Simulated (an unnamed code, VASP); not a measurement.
**FeI2 in two plane-wave programs**

Wanted: the spread between two codes on one cell, functional and k mesh. The cell is a member of a volume series, scaled by 0.96 from a relaxed one, so a pressure remains.

Program: the unnamed code. Level of theory: plane waves, with VASP 6.6.1 beside it; single point at r2SCAN. Results are calculated unless marked as measured.

## (1) The structure

Symmetry: C2/m, No. 12, monoclinic system. Conventional cell: a = 6.840 Å, b = 4.070 Å, c = 6.844 Å, α = 90.00°, β = 90.41°, γ = 90.00°. Fe has 6 I at 2.76 to 2.82 Å nearest. Nearest to I lie 3 Fe at 2.76 to 2.82 Å. Farther neighbours and most contacts between anions are not listed.

## (2) VASP: single point, r2SCAN

A single point gives forces, pressure and levels at one fixed geometry, so differences don't come from the geometry; what else differs is listed under the comparison.

Lines of VASP's logs that name or quote its potential files are left out.

INCAR

```
SYSTEM = FeI2
PREC = Accurate
ENCUT = 400
EDIFF = 1E-06
NELM = 100
ISMEAR = 0
SIGMA = 0.05
LREAL = .FALSE.
ALGO = Normal
METAGGA = R2SCAN
LASPH = .TRUE.
NBANDS = 31
ISPIN = 2
MAGMOM = 3.488 -3.488 0.012 -0.012 0.012 -0.012
LMAXMIX = 4
LORBIT = 11
LWAVE = .FALSE.
LCHARG = .FALSE.
KPAR = 8
ISIF = 2
```

POSCAR

```
FeI2
1.0
    7.9581888011      0.1048807335     -0.0240087827
    2.0349618901      3.5246573851      0.0000000000
   -0.0216861805      0.0125205222      6.8435481817
Fe I
2 4
Direct
    0.0000000000      0.0000000000      0.0000000000
    0.5000000000      0.0000000000      0.0000000000
    0.8328615806      0.6671384194      0.2303342705
    0.3328615806      0.6671384194      0.2303342705
    0.1671384194      0.3328615806      0.7696657295
    0.6671384194      0.3328615806      0.7696657295
```

KPOINTS

```
Automatic mesh
0
Gamma
6 6 3
0 0 0
```

The projector-augmented-wave data sets are Fe and I (PBE family, release 64).

The run is started by

```bash
$ mpirun -np 8 vasp_std
```

Numbers of over 12 decimals in the logs are rounded to 6 here.

Log:

```text
[banner, memory and clock lines left out]
running    8 mpi-ranks, on    1 nodes
 distrk:  each k-point on    1 cores,    8 groups
 distr:  one band on    1 cores,    1 groups

 POSCAR found type information on POSCAR FeI
 POSCAR found :  2 types and       6 ions
|                                                                             |
|           W    W    AA    RRRRR   N    N  II  N    N   GGGG   !!!           |
|           W    W   A  A   R    R  NN   N  II  NN   N  G    G  !!!           |
|           W    W  A    A  R    R  N N  N  II  N N  N  G       !!!           |
|           W WW W  AAAAAA  RRRRR   N  N N  II  N  N N  G  GGG   !            |
|           WW  WW  A    A  R   R   N   NN  II  N   NN  G    G                |
|           W    W  A    A  R    R  N    N  II  N    N   GGGG   !!!           |
|                                                                             |
|     For optimal performance we recommend to set                             |
|       NCORE = 2 up to number-of-cores-per-socket                            |
|     NCORE specifies how many cores store one orbital (NPAR=cpu/NCORE).      |
|     This setting can greatly improve the performance of VASP for DFT.       |
|     The default, NCORE=1 might be grossly inefficient on modern             |
|     multi-core architectures or massively parallel machines. Do your        |
|     Unfortunately you need to use the default for GW and RPA                |
|     calculations (for HF NCORE is supported but not extensively tested      |
|     yet).                                                                   |
|                                                                             |

|                                                                             |
|               ----> ADVICE to this user running VASP <----                  |
|                                                                             |
|     You enforced a specific xc type in the INCAR file but a different       |
|     [... a line on the potential file left out ...]
|     I HOPE YOU KNOW WHAT YOU ARE DOING!                                     |
|                                                                             |

 LDA part: xc-table for (None), standard interpolation
 POSCAR, INCAR and KPOINTS ok, starting setup
 FFT: planning ... GRIDC
 FFT: planning ... GRID_SOFT
 FFT: planning ... GRID
 WAVECAR not read
 entering main loop
       N       E                     dE             d eps       ncg     rms          rms(c)
DAV:   1     0.191714483294E+03    0.19171E+03   -0.14730E+04  4960   0.103E+03
DAV:   2    -0.990701643699E+02   -0.29078E+03   -0.27738E+03  5002   0.260E+02
DAV:   3    -0.135248348820E+03   -0.36178E+02   -0.34790E+02  6689   0.989E+01
DAV:   4    -0.136840105910E+03   -0.15918E+01   -0.15851E+01  6631   0.244E+01
DAV:   5    -0.136887813455E+03   -0.47708E-01   -0.47661E-01  6763   0.425E+00    0.181E+01
DAV:   6    -0.133179035831E+03    0.37088E+01   -0.64715E+01  6760   0.103E+02    0.424E+01
DAV:   7    -0.127751325838E+03    0.54277E+01   -0.84946E+01  5570   0.879E+01    0.126E+01
DAV:   8    -0.128576198876E+03   -0.82487E+00   -0.39757E+00  6379   0.140E+01    0.769E+00
DAV:   9    -0.128666696773E+03   -0.90498E-01   -0.11212E+00  7527   0.168E+01    0.453E+00
DAV:  10    -0.128836072916E+03   -0.16938E+00   -0.58496E-01  7821   0.995E+00    0.199E+00
DAV:  11    -0.128863529131E+03   -0.27456E-01   -0.10668E-01  7269   0.328E+00    0.129E+00
DAV:  12    -0.128860477283E+03    0.30518E-02   -0.14792E-02  7171   0.219E+00    0.844E-01
DAV:  13    -0.128858050077E+03    0.24272E-02   -0.39025E-02  7241   0.345E+00    0.435E-01
DAV:  14    -0.128860118942E+03   -0.20689E-02   -0.11173E-02  7062   0.823E-01    0.250E-01
[...]
DAV:  18    -0.128861905397E+03   -0.20014E-03   -0.10243E-02  7733   0.737E-01    0.809E-02
DAV:  19    -0.128862073480E+03   -0.16808E-03   -0.43944E-03  7895   0.524E-01    0.446E-02
DAV:  20    -0.128862250462E+03   -0.17698E-03   -0.38953E-04  6306   0.163E-01    0.351E-02
DAV:  21    -0.128862255140E+03   -0.46783E-05   -0.12139E-05  6669   0.403E-02    0.253E-02
DAV:  22    -0.128862252428E+03    0.27121E-05   -0.15327E-04  7581   0.913E-02    0.142E-02
DAV:  23    -0.128862256337E+03   -0.39091E-05   -0.28759E-05  7688   0.425E-02    0.458E-03
DAV:  24    -0.128862259423E+03   -0.30859E-05   -0.40945E-06  4213   0.208E-02    0.292E-03
DAV:  25    -0.128862259637E+03   -0.21368E-06   -0.84325E-07  3496   0.808E-03
   1 F= -.12886226E+03 E0= -.12886226E+03  d E =-.730277E-15  mag=    -0.0000
```

OUTCAR, selected parts (step 2):

```text
ion  position               nearest neighbor table
   1  0.000  0.000  0.000-   4 2.76   6 2.76   5 2.82   3 2.82   3 2.82   5 2.82
   2  0.500  0.000  0.000-   3 2.76   5 2.76   4 2.82   6 2.82   4 2.82   6 2.82
   3  0.833  0.667  0.230-   2 2.76   1 2.82   1 2.82
   4  0.333  0.667  0.230-   1 2.76   2 2.82   2 2.82
   5  0.167  0.333  0.770-   2 2.76   1 2.82   1 2.82
   6  0.667  0.333  0.770-   1 2.76   2 2.82   2 2.82

  LATTYP: Found a simple monoclinic cell.
 ALAT       =     6.8395954418
 B/A-ratio  =     0.5950532915
 C/A-ratio  =     1.0005846184
 COS(beta)  =    -0.0071692663

 Subroutine GETGRP returns: Found  4 space group operations
 (whereof  4 operations were pure point group operations)

The static configuration has the point symmetry C_2h.

 Found     40 irreducible k-points:

   k-points           NKPTS =     40   k-points in BZ     NKDIM =     40   number of bands    NBANDS=     31

   dimension x,y,z NGX =    54 NGY =   28 NGZ =   48
   dimension x,y,z NGXF=   108 NGYF=   56 NGZF=   96

   ENCUT  =  400.0 eV  29.40 Ry    5.42 a.u.  12.98  6.64 11.16*2*pi/ulx,y,z

   NELECT =      44.0000    total number of electrons

 k-points in reciprocal lattice and weights: Automatic mesh
   0.00000000  0.00000000  0.00000000       0.009
   0.16666667  0.00000000 -0.00000000       0.019
   0.33333333  0.00000000 -0.00000000       0.019
   0.50000000  0.00000000 -0.00000000       0.009
  -0.00000000  0.16666667  0.00000000       0.037
   0.16666667  0.16666667 -0.00000000       0.019
   0.50000000  0.16666667 -0.00000000       0.037
  -0.33333333  0.16666667  0.00000000       0.019
   0.00000000  0.33333333  0.00000000       0.037
[...]
-0.33333333  0.50000000  0.33333333       0.019
  -0.16666667  0.50000000  0.33333333       0.019

 average (electrostatic) potential at core
       1 -51.0532       2 -51.0532       3 -97.0138       4 -97.0138       5 -97.0138
       6 -97.0138

 E-fermi :   3.9926

 spin component 1
 k-point     1 :       0.0000    0.0000    0.0000
  band No.  band energies     occupation
    ...
     18       2.6314      1.00000
     19       2.7100      1.00000
     20       2.9898      1.00000
     21       3.0639      1.00000
     22       3.4093      1.00000
     23       4.8654      0.00000
     24       5.0101      0.00000
     25       5.3430      0.00000
     26       6.5402      0.00000
     27       7.0685      0.00000
    ...

 k-point     2 :       0.1667    0.0000   -0.0000
  band No.  band energies     occupation
    ...
     18       2.4480      1.00000
     19       2.6070      1.00000
     20       2.9889      1.00000
     21       3.0974      1.00000
     22       3.4120      1.00000
     23       4.9115      0.00000
     24       4.9996      0.00000
     25       5.2753      0.00000
     26       6.5277      0.00000
     27       7.1792      0.00000
    ...

 k-point     3 :       0.3333    0.0000   -0.0000
  band No.  band energies     occupation
    ...
     18       2.1409      1.00000
     19       2.4115      1.00000
     20       2.8988      1.00000
     21       3.2103      1.00000
     22       3.4173      1.00000
     23       4.9535      0.00000
     24       4.9789      0.00000
     25       5.2208      0.00000
     26       6.5075      0.00000
     27       7.5055      0.00000
    ...

 k-point     4 :       0.5000    0.0000   -0.0000
  band No.  band energies     occupation
    ...
     18       1.9138      1.00000
     19       2.1356      1.00000
     20       2.9221      1.00000
     21       3.2484      1.00000
     22       3.4188      1.00000
     23       4.9507      0.00000
     24       4.9686      0.00000
     25       5.2243      0.00000
     26       6.4994      0.00000
     27       7.8965      0.00000
    ...

 k-point     5 :      -0.0000    0.1667    0.0000
  band No.  band energies     occupation
    ...
     18       2.2660      1.00000
     19       2.2899      1.00000
     20       2.6643      1.00000
     21       3.0831      1.00000
     22       3.6381      1.00000
     23       4.8352      0.00000
     24       4.9638      0.00000
     25       5.2704      0.00000
     26       6.3540      0.00000
     27       7.5332      0.00000
    ...

 k-point     6 :       0.1667    0.1667   -0.0000
  band No.  band energies     occupation
    ...
     18       2.0397      1.00000
     19       2.4883      1.00000
     20       2.8629      1.00000
     21       2.8951      1.00000
     22       3.6166      1.00000
     23       4.8320      0.00000
     24       4.9685      0.00000
     25       5.2599      0.00000
     26       6.3493      0.00000
     27       7.4149      0.00000
    ...

  Total        2.0148639      1.9322595      1.7286732     -0.0715375     -0.1022824      0.1784329
  in kB       16.9459741     16.2512315     14.5389727     -0.6016648     -0.8602444      1.5007068
  external PRESSURE =      15.9120594 kB  Pullay stress =       0.0000000 kB

  energy-cutoff  :      400.00
  volume of cell :      190.50
      direct lattice vectors                 reciprocal lattice vectors
     7.958188801  0.104880734 -0.024008783     0.126621797 -0.073105128  0.000534994
     2.034961890  3.524657385  0.000000000    -0.003769373  0.285891768 -0.000534994
    -0.021686180  0.012520522  6.843548182     0.000444219 -0.000256470  0.146124907

 POSITION                                       TOTAL-FORCE (eV/Angst)
 -----------------------------------------------------------------------------------
      0.00000      0.00000      0.00000        -0.000000     -0.000000     -0.000000
      3.97909      0.05244     -0.01200        -0.000000      0.000000     -0.000000
      7.98068      2.44167      1.55631         0.029349     -0.016945      0.225328
      4.00158      2.38923      1.56831         0.029349     -0.016945      0.225328
      1.99079      1.20039      5.26323        -0.029349      0.016945     -0.225328
      5.96988      1.25283      5.25123        -0.029349      0.016945     -0.225328
 -----------------------------------------------------------------------------------
    total drift:                               -0.000000     -0.000000      0.000000

  FREE ENERGIE OF THE ION-ELECTRON SYSTEM (eV)
  ---------------------------------------------------
  free  energy   TOTEN  =      -128.8622596368 eV

  energy  without entropy=     -128.8622596368  energy(sigma->0) =     -128.86225964

 total charge
# of ion       s       p       d       tot
------------------------------------------
    1        0.288   0.295   6.048   6.631
    2        0.288   0.295   6.048   6.631
    3        1.510   2.839   0.025   4.374
    4        1.510   2.839   0.025   4.374
    5        1.510   2.839   0.025   4.374
    6        1.510   2.839   0.025   4.374
--------------------------------------------------
tot          6.615  11.946  12.197  30.758

 magnetization (x)
# of ion       s       p       d       tot
------------------------------------------
    1        0.027   0.016   3.419   3.461
    2       -0.027  -0.016  -3.419  -3.461
    3        0.002   0.011  -0.001   0.013
    4       -0.002  -0.011   0.001  -0.013
    5        0.002   0.011  -0.001   0.013
    6       -0.002  -0.011   0.001  -0.013
--------------------------------------------------
tot          0.000   0.000   0.000   0.000

[... 1 further part left out ...]
```

The magnetic state follows from one typed start and may not be the lowest. The gap is read on the k-mesh alone, so it is an upper bound where the band edges lie off the mesh. The scan keeps the cell's shape and the fractional positions fixed.

(Continued in part 2 of 3.)

[Lines on the potential files, build, host, timing and source positions are cut from VASP's logs without a mark.]

[Logs are printed without paths, hosts, clocks, repeated set-up lines and the standing remarks that a program may print on its own settings, such as how far it seeks lower states.]

[Hosts, paths, dates, database ids (printed as entryN), source tags and the programs' standing remarks are cut or masked in the printed files.]
